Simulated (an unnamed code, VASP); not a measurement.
# SiC (Moissanite 3C): VASP beside the unnamed code, part 2 of 2

Aim: how closely do two programs agree when they are given the same cell, functional and k mesh? The cell is taken from a series of runs on this material, whose earlier steps may have relaxed, scaled, displaced or heated it; both programs get it as it stands.

VASP 6.6.1 and the unnamed code.

So far. Step 3 (unnamed code: single point, PBE, pair 1): The run ends at a pressure of 6.88 GPa. Step 5 (VASP: single point, PBE, pair 2): The run ends at a pressure of -3.25 GPa.

**6. The unnamed code: single point, PBE, pair 2**

Level of this step: the unnamed code beside VASP: Kohn-Sham DFT, plane waves, PBE (unnamed code).

The same cell, functional and mesh now go to the unnamed code, which takes its cutoff from its data sets.

The cell is taken from a series of runs on this material, whose earlier steps may have relaxed, scaled, displaced or heated it; both programs get it as it stands.

File input.yaml:

```yaml
crystal:
  lattice:
    - [0.0, 2.2007626332, 2.2007626332]
    - [2.2007626332, 0.0, 2.2007626332]
    - [2.2007626332, 2.2007626332, 0.0]
  atoms:
    - { symbol: Si, position: [0.0, 0.0, 0.0] }
    - { symbol: C, position: [0.25, 0.25, 0.25] }
kpoints:
  mp_grid: { grid: [12, 12, 12] }
hamiltonian:
  xc: pbe
scf:
  occupations: { method: fixed }
output:
  forces: true
  stress: true
  eigenvalues: true
  write_density: true
  write_potential: true
  elf: true
  volumetric_format: npy
```

Launch:

```
$ dft run input.yaml --threads 2 --pin off --max-ram 5120MiB --backend cpu --events-out ev --progress --plain --runs-dir out
```

Numbers of over 12 decimals in the logs are rounded to 6 here.

The log of the run:

```text
[...]
Crystal: 2 atoms, lattice volume = 21.318 Å³
Basis set: ecut = 420 eV, 411 PW (Γ), exchange–correlation on 48×48×48 points (8 copies of the dense FFT grid, shifted against one another)
Bands: 8, of which v1, the nominal top of the filled ones, is band 4 counted from 1 (3 counted from 0)
Symmetry: 24 space group operations
[...]
k-points: 72 of 1728 (time reversal used)
[...]
Free energy (F): -887.157186 eV
[...]
Internal energy: -887.157186 eV  (E = F + TS)
E sigma→0 (E₀):  -887.157186 eV
Fermi energy:    9.108409 eV
[...]
--- Stress (GPa, compression-positive) ---
       -3.076187      -0.000000      -0.000000
       -0.000000      -3.076187       0.000000
       -0.000000       0.000000      -3.076187
  P = ⅓ Tr σ = -3.0762 GPa (-30.762 kbar)
--- Band table (eV; the first three rows and the last of 72) ---
[...]
[key lines of the parts left out:]
SCF converged after 6 iterations
```

The job ended after 0.96 s (2 threads of Arm Neoverse V2, shared host).

The run ends at a pressure of -3.08 GPa.

**7. Side by side**

The two programs side by side:

```
              quantity  unnamed  VASP  difference
        pressure (GPa)   -3.08  -3.25       +0.17
gap on the k mesh (eV)   1.386  1.385      +0.001
```

A gap on the mesh is an upper bound, since the band edges may lie between its points.

**8. The unnamed code: single point, PBE, pair 3**

With cell and atoms fixed, the geometry can't cause a difference; cores, projectors, grids and the points listed under the comparison can. The cell compared in this pair holds 21.63 Å³, against 21.32 Å³ for the pair before.

The cell is taken from a series of runs on this material, whose earlier steps may have relaxed, scaled, displaced or heated it; both programs get it as it stands.

input.yaml, the sections that differ from step 6:

```yaml
crystal:
  lattice:
    - [0.0, 2.2115508577, 2.2115508577]
    - [2.2115508577, 0.0, 2.2115508577]
    - [2.2115508577, 2.2115508577, 0.0]
  atoms:
    - { symbol: Si, position: [0.0, 0.0, 0.0] }
    - { symbol: C, position: [0.25, 0.25, 0.25] }
# kpoints, hamiltonian, scf, output: as in step 6
```

The log of the run:

```text
[...]
Crystal: 2 atoms, lattice volume = 21.633 Å³
Basis set: ecut = 420 eV, 411 PW (Γ), exchange–correlation on 48×48×48 points (8 copies of the dense FFT grid, shifted against one another)
Bands: 8, of which v1, the nominal top of the filled ones, is band 4 counted from 1 (3 counted from 0)
Symmetry: 24 space group operations
[...]
k-points: 72 of 1728 (time reversal used)
[...]
Free energy (F): -887.148305 eV
[...]
Internal energy: -887.148305 eV  (E = F + TS)
E sigma→0 (E₀):  -887.148305 eV
Fermi energy:    8.928822 eV
[...]
--- Stress (GPa, compression-positive) ---
       -5.930828       0.000000      -0.000000
       -0.000000      -5.930828       0.000000
       -0.000000       0.000000      -5.930828
  P = ⅓ Tr σ = -5.9308 GPa (-59.308 kbar)
--- Band table (eV; the first three rows and the last of 72) ---
[...]
[key lines of the parts left out:]
SCF converged after 6 iterations
```

Run time: 0.98 s. Hardware: 2 threads of Arm Neoverse V2, shared host.

The run ends at a pressure of -5.93 GPa.

**9. VASP: single point, PBE, pair 3**

The same cell, functional and mesh now go to VASP, with its own data sets.

File INCAR:

```
SYSTEM = SiC
PREC = Accurate
ENCUT = 600
EDIFF = 1E-06
NELM = 120
ISMEAR = 0
SIGMA = 0.01
LREAL = .FALSE.
ALGO = Normal
GGA = PE
NBANDS = 10
LORBIT = 11
LWAVE = .FALSE.
LCHARG = .FALSE.
ISIF = 2
LASPH = .TRUE.
GGA_COMPAT = .FALSE.
EFERMI = MIDGAP
```

File POSCAR:

```
SiC
1.0
    0.0000000000      2.2115508577      2.2115508577
    2.2115508577      0.0000000000      2.2115508577
    2.2115508577      2.2115508577      0.0000000000
Si C
1 1
Direct
    0.0000000000      0.0000000000      0.0000000000
    0.2500000000      0.2500000000      0.2500000000
```

File KPOINTS:

```
Automatic mesh
0
Gamma
12 12 12
0 0 0
```

PAW data sets: Si and C (PBE family, release 64).

Launch:

```
$ mpirun -np 1 vasp_std
```

The log of the run:

```text
[... set-up lines as in an earlier step ...]
 entering main loop
       N       E                     dE             d eps       ncg     rms          rms(c)
DAV:   1     0.616276539041E+01    0.61628E+01   -0.41839E+03  1496   0.753E+02
DAV:   2    -0.160238531633E+02   -0.22187E+02   -0.21090E+02  1916   0.117E+02
DAV:   3    -0.167810474691E+02   -0.75719E+00   -0.75590E+00  1718   0.193E+01
DAV:   4    -0.167842315026E+02   -0.31840E-02   -0.31838E-02  1676   0.152E+00
[...]
DAV:  10    -0.150502621320E+02   -0.11549E-03   -0.23302E-04  1592   0.100E-01    0.246E-02
DAV:  11    -0.150502645513E+02   -0.24194E-05   -0.44019E-05  1640   0.362E-02    0.603E-03
DAV:  12    -0.150502649905E+02   -0.43914E-06   -0.17212E-06   976   0.899E-03
   1 F= -.15050265E+02 E0= -.15050265E+02  d E =0.000000E+00
```

Parts of OUTCAR (step 9):

```text
  Total       -0.8226741     -0.8226741     -0.8226741     -0.0000000      0.0000000      0.0000000
  in kB      -60.9280965    -60.9280965    -60.9280965     -0.0000000      0.0000000      0.0000000
  external PRESSURE =     -60.9280965 kB  Pullay stress =       0.0000000 kB

 POSITION                                       TOTAL-FORCE (eV/Angst)
 -----------------------------------------------------------------------------------
      0.00000      0.00000      0.00000         0.000000      0.000000      0.000000
      1.10578      1.10578      1.10578        -0.000000     -0.000000     -0.000000
 -----------------------------------------------------------------------------------
    total drift:                               -0.000000     -0.000000     -0.000000

  FREE ENERGIE OF THE ION-ELECTRON SYSTEM (eV)
  ---------------------------------------------------
  free  energy   TOTEN  =       -15.0502649905 eV

  energy  without entropy=      -15.0502649905  energy(sigma->0) =      -15.05026499

[... 1 part as in an earlier step ...]

[... 2 further parts left out ...]
[key lines of the parts left out:]
E-fermi :   8.3133
```

The run ends at a pressure of -6.09 GPa.

**10. Side by side**

Both answers:

```
              quantity  unnamed  VASP  difference
        pressure (GPa)   -5.93  -6.09       +0.16
gap on the k mesh (eV)   1.398  1.397      +0.001
```

A gap on the mesh is an upper bound, since the band edges may lie between its points.

**11. Summary of results**

* difference in gap on the k mesh (single point, PBE, pair 1): 0.0026 eV
* difference in gap on the k mesh (single point, PBE, pair 2): 0.0013 eV
* difference in gap on the k mesh (single point, PBE, pair 3): 9.9e-4 eV

**Reading.** The difference in gap on the k mesh is 0.0026 eV (single point, PBE, pair 1), within the 0.08 eV picked in this series as the mark of a large difference. 1 further pair of this series is not shown here. Such differences can come from data sets, numerical settings and the points named under the comparisons, not from the functional's error against experiment.

[Lines on the potential files, build, host, timing and source positions are cut from VASP's logs without a mark.]

[Logs are printed without paths, hosts, clocks, repeated set-up lines and the standing remarks that a program may print on its own settings, such as how far it seeks lower states.]

[Hosts, paths, dates, database ids (printed as entryN), source tags and the programs' standing remarks are cut or masked in the printed files.]

[VASP runs that did not converge can be left out without a line of their own.]
